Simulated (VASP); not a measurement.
# BaAlGe (Amm2) in VASP: further runs

The runs below take BaAlGe through electric field gradients, with LDA.

Everything below comes from runs of VASP 6.6.1. Logs are shortened: lines on timing, memory, paths and dates and some standing lists are left out, and cuts for length are marked.

## (1) The cell of the first run

Symmetry: Amm2, No. 38, orthorhombic system. The conventional cell has a = 5.228 Å, b = 4.353 Å, c = 7.539 Å, α = 90.00°, β = 90.00°, γ = 90.00°. Ba (site symmetry mm2) has 6 Al at 3.53 to 3.84 Å and 6 Ge at 3.53 to 3.84 Å and 6 Ba at 4.35 Å within 4.6 Å. Al (site symmetry mm2) has 1 Ge at 1.91 Å within 2.5 Å. Ge (site symmetry mm2) has 1 Al at 1.91 Å within 2.5 Å.

## (2) Electric field gradients, LDA (shortest bond scaled by 0.76)

Input file INCAR:

```
SYSTEM = BaAlGe
PREC     = Accurate       ! precision mode
ENCUT    = 520            ! plane-wave cutoff, eV
EDIFF    = 1E-8           ! SCF threshold, eV
ISMEAR   = -1             ! smearing method
SIGMA    = 0.05           ! smearing width, eV
LREAL    = .FALSE.        ! projectors in reciprocal space
LASPH    = .TRUE.         ! aspherical terms in the spheres
NELM     = 100            ! most SCF steps
ALGO     = Normal         ! electronic algorithm
ISIF     = 2              ! what is computed and relaxed
LWAVE    = .FALSE.        ! write WAVECAR
LCHARG   = .FALSE.        ! write CHGCAR
GGA      = CA             ! functional
LEFG     = .TRUE.       
NBANDS   = 20             ! bands
```

Input file KPOINTS:

```
regular mesh
0
G
  8 8 6
  0 0 0
```

Input file POSCAR:

```
BaAlGe
1.0
    4.3526167746      0.0000000000      0.0000000000
   -2.1763083873      3.7694766997      0.0000000000
    0.0000000000      0.0000000000      5.2277673000
Ba Al Ge
1 1 1
Direct
    0.0000000000      0.0000000000      0.0000000000
    0.6266666667      0.2533333333      0.5000000000
    0.3733333333      0.7466666667      0.5000000000
```

Potentials or basis: VASP PAW LDA potentials, release 64 (Ba_sv, Al, Ge_d).

Started as:

```console
cat potpaw_LDA.64/Ba_sv/POTCAR potpaw_LDA.64/Al/POTCAR potpaw_LDA.64/Ge_d/POTCAR > POTCAR
mpirun -np 1 vasp_std > vasp.out
```

OUTCAR:

```text
SYSTEM = BaAlGe
   PREC = Accurate
   ENCUT = 520
   EDIFF = 1E-8
   ISMEAR = -1
   LREAL = .FALSE.
   LASPH = .TRUE.
   NELM = 100
   ISIF = 2
   GGA = CA

 ion  position               nearest neighbor table
   1  0.000  0.000  0.000-   2 3.53   3 3.53   2 3.53   3 3.53   2 3.53   2 3.53   3 3.53   3 3.53
                             2 3.84   2 3.84
   2  0.627  0.253  0.500-   3 1.91   3 2.86   3 2.86   1 3.53   1 3.53   1 3.53   1 3.53   1 3.84
                             1 3.84
   3  0.373  0.747  0.500-   2 1.91   2 2.86   2 2.86   1 3.53   1 3.53   1 3.53   1 3.53

  LATTYP: Found a hexagonal cell.
 ALAT       =     4.3526167746
 C/A-ratio  =     1.2010630778

  Lattice vectors:

 A1 = (   4.3526167746,   0.0000000000,   0.0000000000)
 A2 = (  -2.1763083873,   3.7694766997,   0.0000000000)
 A3 = (   0.0000000000,   0.0000000000,   5.2277673000)

Analysis of symmetry for initial positions (statically):
=====================================================================
 Subroutine PRICEL returns:
 Original cell was already a primitive cell.

 Routine SETGRP: Setting up the symmetry group for a
 hexagonal supercell.

 Subroutine GETGRP returns: Found  4 space group operations
 (whereof  4 operations were pure point group operations)
 out of a pool of 24 trial point group operations.

The static configuration has the point symmetry C_2v.

Analysis of symmetry for dynamics (positions and initial velocities):
=====================================================================
 Subroutine PRICEL returns:
 Original cell was already a primitive cell.

 Routine SETGRP: Setting up the symmetry group for a
 hexagonal supercell.

 Subroutine GETGRP returns: Found  4 space group operations
 (whereof  4 operations were pure point group operations)
 out of a pool of 24 trial point group operations.

The dynamic configuration has the point symmetry C_2v.

 Subroutine INISYM returns: Found  4 space group operations
 (whereof  4 operations are pure point group operations),
 and found     1 'primitive' translations

----------------------------------------------------------------------------------------

                                     Primitive cell

  volume of cell :      85.7724

  direct lattice vectors                    reciprocal lattice vectors
     4.352616775  0.000000000  0.000000000     0.229746852  0.132644407  0.000000000
    -2.176308387  3.769476700  0.000000000     0.000000000  0.265288813  0.000000000
     0.000000000  0.000000000  5.227767300     0.000000000  0.000000000  0.191286249

  length of vectors
     4.352616775  4.352616775  5.227767300     0.265288813  0.265288813  0.191286249

  position of ions in fractional coordinates (direct lattice)
     0.000000000  0.000000000  0.000000000
     0.626666667  0.253333333  0.500000000
     0.373333333  0.746666667  0.500000000

  ion indices of the primitive-cell ions
   primitive index   ion index
                 1           1
                 2           2
                 3           3

----------------------------------------------------------------------------------------

 KPOINTS: regular mesh

Automatic generation of k-mesh.
 Grid dimensions read from file:
 generate k-points for:    8    8    6

 Generating k-lattice:

  Cartesian coordinates                     Fractional coordinates (reciprocal lattice)
     0.028718356  0.016580551  0.000000000     0.125000000 -0.000000000  0.000000000
     0.000000000  0.033161102  0.000000000     0.000000000  0.125000000  0.000000000
     0.000000000  0.000000000  0.031881042     0.000000000  0.000000000  0.166666667

  Length of vectors
     0.033161102  0.033161102  0.031881042

  Shift w.r.t. Gamma in fractional coordinates (k-lattice)
     0.000000000  0.000000000  0.000000000

 Subroutine IBZKPT returns following result:
 ===========================================

 Found     84 irreducible k-points:

 Following reciprocal coordinates:
            Coordinates               Weight
  0.000000  0.000000  0.000000      1.000000
  0.125000  0.000000  0.000000      4.000000
  0.000000  0.125000  0.000000      2.000000
  0.250000  0.000000  0.000000      4.000000
  0.000000  0.250000  0.000000      2.000000
  0.375000  0.000000  0.000000      4.000000
[... 16 lines left out ...]
  0.125000  0.000000  0.166667      8.000000
  0.000000  0.125000  0.166667      4.000000
 [... further k-points ...]
   k-points           NKPTS =     84   k-points in BZ     NKDIM =     84   number of bands    NBANDS=     20
   number of dos      NEDOS =    301   number of ions     NIONS =      3
   total plane-waves  NPLWV =  40960
   dimension x,y,z NGX =    32 NGY =   32 NGZ =   40
   dimension x,y,z NGXF=    64 NGYF=   64 NGZF=   80
   ions per type =               1   1   1
   NGX,Y,Z   is equivalent  to a cutoff of  12.22, 12.22, 12.72 a.u.
   NGXF,Y,Z  is equivalent  to a cutoff of  24.44, 24.44, 25.44 a.u.
 SYSTEM =  BaAlGe
   PREC   = accura    normal or accurate (medium, high low for compatibility)
   ISTART =      0    job   : 0-new  1-cont  2-samecut
   ICHARG =      2    charge: 1-file 2-atom 10-const
   ISPIN  =      1    spin polarized calculation?
   LNONCOLLINEAR =      F non collinear calculations
   LSORBIT =      F    spin-orbit coupling
   LASPH  =      T    aspherical Exc in radial PAW
   ENCUT  =  520.0 eV  38.22 Ry    6.18 a.u.   8.09  8.09  9.72*2*pi/ulx,y,z
   NELM   =    100;   NELMIN=  2; NELMDL= -5     # of ELM steps
   EDIFF  = 0.1E-07   stopping-criterion for ELM
   LREAL  =      F    real-space projection
   EDIFFG = 0.1E-06   stopping-criterion for IOM
   NSW    =      0    number of steps for IOM
   IBRION =     -1    ionic relax: 0-MD 1-quasi-New 2-CG
   NFREE  =      0    steps in history (QN), initial steepest desc. (CG)
   ISIF   =      2    stress and relaxation
   ISYM   =      2    0-nonsym 1-usesym 2-fastsym
   POTIM  = 0.5000    time-step for ionic-motion
   TEBEG  =    0.0;   TEEND  =   0.0 temperature during run
   PSTRESS=    0.0 pullay stress
   NELECT =      27.0000    total number of electrons
   NUPDOWN=      -1.0000    fix difference up-down
   EMIN   =  10.00;   EMAX   =-10.00  energy-range for DOS
   EFERMI =   0.00;   METHOD = LEGACY
   ISMEAR =    -1;   SIGMA  =   0.05  broadening in eV -4-tet -1-fermi 0-gaus
   EFERMI_NEDOS =   21; number of points for ismear=-14 and -15
   IALGO  =     38    algorithm
   IMIX   =      4    mixing-type and parameters
     AMIX     =   0.40;   BMIX     =  1.00
     AMIX_MAG =   1.60;   BMIX_MAG =  1.00
  volume/ion in A,a.u.               =      28.59       192.94
  Fermi-wavevector in a.u.,A,eV,Ry     =   1.113645  2.104484 16.874021  1.240206
  Thomas-Fermi vector in A             =   2.250232
   LORBIT       =      0    0 simple, 1 ext, 2 COOP (PROOUT), +10 PAW based schemes
   GGA     = CA    functional components
   LHFCALC =     F    Hartree Fock is set to
   AEXX    =    0.0000 exact exchange contribution
   IVDW    =     0    specifies the selected vdW correction
   LEPSILON=     F    determine dielectric tensor
   LRPA    =     F    only Hartree local field effects (RPA)
 non-spin polarized calculation
  energy-cutoff  :      520.00
  volume of cell :       85.77
 maximum number of plane-waves:      2332
   NGX = 17   NGY = 17   NGZ = 19

 number of electron      26.9999998 magnetization

 Free energy of the ion-electron system (eV)
  ---------------------------------------------------
  ext. energy  EPLUGINS =         0.00000000
  ---------------------------------------------------
  free energy    TOTEN  =       -10.73009124 eV

  energy without entropy =      -10.70931862  energy(sigma->0) =      -10.71970493

 E-fermi :   3.8205     XC(G=0):  -9.4157

 val. band max:        3.8065516949   @ k =  -0.2500  -0.3750   0.5000
 cond. band min:       3.8303149578   @ k =   0.0000   0.3750   0.0000
 fundamental gap:      0.0237632629
 Fermi energy:         3.8204585960

 k-point     1 :       0.0000    0.0000    0.0000
  band No.  band energies     occupation
      1     -24.1164      2.00000
      2     -20.8191      2.00000
      3     -20.6910      2.00000
      4     -20.6794      2.00000
      5     -20.5487      2.00000
      6     -20.5478      2.00000
[... 12 lines left out ...]
     19       7.7749      0.00000
     20       8.0342      0.00000

 k-point     2 :       0.1250    0.0000    0.0000
  band No.  band energies     occupation
      1     -24.1102      2.00000
      2     -20.8190      2.00000
      3     -20.6909      2.00000
      4     -20.6794      2.00000
      5     -20.5489      2.00000
      6     -20.5475      2.00000
[... 12 lines left out ...]
     19       7.5616      0.00000
     20       7.6542      0.00000

 k-point     3 :       0.0000    0.1250    0.0000
  band No.  band energies     occupation
      1     -24.1103      2.00000
      2     -20.8189      2.00000
      3     -20.6907      2.00000
      4     -20.6795      2.00000
      5     -20.5488      2.00000
      6     -20.5478      2.00000
[... 12 lines left out ...]
     19       7.1041      0.00000
     20       7.4743      0.00000

 k-point     4 :       0.2500    0.0000    0.0000
  band No.  band energies     occupation
      1     -24.0953      2.00000
      2     -20.8185      2.00000
      3     -20.6907      2.00000
      4     -20.6796      2.00000
      5     -20.5493      2.00000
      6     -20.5469      2.00000
[... 429 lines left out ...]
 k-point    23 :       0.1250    0.0000    0.1667
  band No.  band energies     occupation
      1     -24.1095      2.00000
      2     -20.8190      2.00000
      3     -20.6909      2.00000
      4     -20.6794      2.00000
      5     -20.5489      2.00000
      6     -20.5475      2.00000
[... 12 lines left out ...]
     19       7.4974      0.00000
     20       7.8865      0.00000

 k-point    24 :       0.0000    0.1250    0.1667
  band No.  band energies     occupation
      1     -24.1096      2.00000
      2     -20.8189      2.00000
      3     -20.6907      2.00000
      4     -20.6795      2.00000
      5     -20.5488      2.00000
      6     -20.5477      2.00000
[... 12 lines left out ...]
     19       7.6176      0.00000
     20       7.9680      0.00000

 [... further k-points ...]
[... 5 lines left out ...]
  --------------------------------------------------------------------------------------
  -------------------------------------------------------------------------------------
  Total       -1.7286762     15.1514340     -1.9936464      0.0000000      0.0000000      0.0000000
  in kB      -32.2906277    283.0196423    -37.2401121      0.0000000      0.0000000      0.0000000
  external PRESSURE =      71.1629675 kB  Pullay stress =       0.0000000 kB

 VOLUME and BASIS-vectors are now :
 -----------------------------------------------------------------------------
  energy-cutoff  :      520.00
  volume of cell :       85.77
      direct lattice vectors                 reciprocal lattice vectors
     4.352616775  0.000000000  0.000000000     0.229746852  0.132644407  0.000000000
    -2.176308387  3.769476700  0.000000000     0.000000000  0.265288813  0.000000000
     0.000000000  0.000000000  5.227767300     0.000000000  0.000000000  0.191286249

 POSITION                                       TOTAL-FORCE (eV/Angst)
 -----------------------------------------------------------------------------------
      0.00000      0.00000      0.00000        -0.000000     -0.052213      0.000000
      2.17631      0.95493      2.61388         0.000000     10.880903      0.000000
     -0.00000      2.81454      2.61388        -0.000000    -10.828690      0.000000
 -----------------------------------------------------------------------------------
    total drift:                                0.000006     -0.002268      0.000000

  FREE ENERGIE OF THE ION-ELECTRON SYSTEM (eV)
  ---------------------------------------------------
  free  energy   TOTEN  =       -10.7300912405 eV

  energy  without entropy=      -10.7093186186  energy(sigma->0) =      -10.71970493

 Electric field gradients (V/A^2)
---------------------------------------------------------------------
 ion       V_xx      V_yy      V_zz      V_xy      V_xz      V_yz
---------------------------------------------------------------------
   1     -22.189    59.531   -37.342    -0.000    -0.000    -0.000
   2      32.262   -44.523    12.261     0.000    -0.000     0.000
   3      39.965   -69.504    29.539    -0.005    -0.000    -0.000
---------------------------------------------------------------------

 Electric field gradients after diagonalization (V/A^2)
 (convention: |V_zz| > |V_xx| > |V_yy|)
----------------------------------------------------------------------
 ion       V_xx      V_yy      V_zz     asymmetry (V_yy - V_xx)/ V_zz
----------------------------------------------------------------------
   1     -37.342   -22.189    59.531       0.255
   2      32.262    12.261   -44.523       0.449
   3      39.965    29.539   -69.504       0.150
----------------------------------------------------------------------

           NMR quadrupolar parameters

 Cq : quadrupolar parameter    Cq=e*Q*V_zz/h
 eta: asymmetry parameters     (V_yy - V_xx)/ V_zz
 Q  : nuclear electric quadrupole moment in mb (millibarn)
----------------------------------------------------------------------
 ion       Cq(MHz)       eta       Q (mb)
----------------------------------------------------------------------
   1       0.144       0.255       1.000
   2      -0.108       0.449       1.000
   3      -0.168       0.150       1.000
----------------------------------------------------------------------
```

Run time: 74 s. Hardware: 1 thread of Intel Xeon Platinum 8488C (Sapphire Rapids), shared host; peak memory 0.28 GiB.

What came out:

```yaml
Free_energy: -10.7301 eV
Pressure: 7.1 GPa
Largest_force: 10.881 eV/Å
```

Forces in eV/Å, atoms in the order of the input:
```
Ba    0.000  -0.052   0.000
Al    0.000  10.881   0.000
Ge    0.000 -10.829   0.000
```

Electric field gradients, principal values (V/Å²):
```
atom    least   middle  greatest (by size)
1 Ba  -22.189  -37.342              59.531
2 Al   12.261   32.262             -44.523
3 Ge   29.539   39.965             -69.504
```

Caveat: the cell differs from its parent crystal (shortest bond scaled by 0.76); without QUAD_EFG the Cq values of the log hold for a quadrupole moment of 1 mb, not for the nuclei; spin-orbit coupling is left out, which moves the levels of the heavy elements; forces of over 1 eV/Å act on the atoms, so gaps and moduli don't describe the material at rest.

(Continued in part 2 of 2.)
